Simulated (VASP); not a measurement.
Set up this calculation in VASP 6.6.1, as the native input.

```yaml
Task: single point
Functional: PBEsol
Potentials_or_basis: VASP PAW PBE potentials, release 64 (Sr_sv, Tl_d)
Cutoff: 520 eV
k_mesh: 6 × 6 × 4
Occupations: gaussian, width 0.1 eV
Spin: no spin polarisation
Dipole_correction: no
Further_INCAR_settings: ALGO = Fast; EDIFF = 1e-06; NBANDS = 25
```

The structure of SrTl2 lies in POSCAR:

```
SrTl2
1.0
    4.5313965595      0.0000000000      0.0000000000
   -2.2656982797      3.9243045350      0.0000000000
    0.0000000000      0.0000000000      5.3557892615
Sr Tl
1 2
Direct
    0.0000000000      0.0000000000      0.0000000000
    0.3333333300      0.6666666700      0.5000000000
    0.6666666700      0.3333333300      0.5000000000
```

The cell comes from a database or a generator and needn't be the stable form of this composition.

The cell isn't the ideal one: Ga replaced by Tl, lengths x 1.063, strained and moved within the space group.

The input as run:

INCAR

```
SYSTEM = SrTl2
ALGO = Fast
EDIFF = 1E-6
ENCUT = 520
GGA = PS
ISIF = 2
ISMEAR = 0
LASPH = .True.
LCHARG = .False.
LREAL = .False.
LWAVE = .False.
NBANDS = 25
NELM = 100
PREC = Accurate
SIGMA = 0.1
```

KPOINTS

```
k-points
0
Gamma
  6 6 4
  0 0 0
```

Potentials or basis: VASP PAW PBE potentials, release 64 (Sr_sv, Tl_d).

The run is started by

```sh
$ cat potpaw_PBE.64/Sr_sv/POTCAR potpaw_PBE.64/Tl_d/POTCAR > POTCAR
$ mpirun -np 1 vasp_std > vasp.out
```

It gave:

- Pressure: 6.5 GPa
- Band gap on the k mesh: none (metal or under the smearing width)

Caveat: the PAW data sets were made with another functional, which shifts forces and pressure a little.

Run time: 31 s on 1 thread of Intel(R) Xeon(R) Platinum 8488C (Sapphire Rapids) (shared host), peak memory 0.23 GiB.
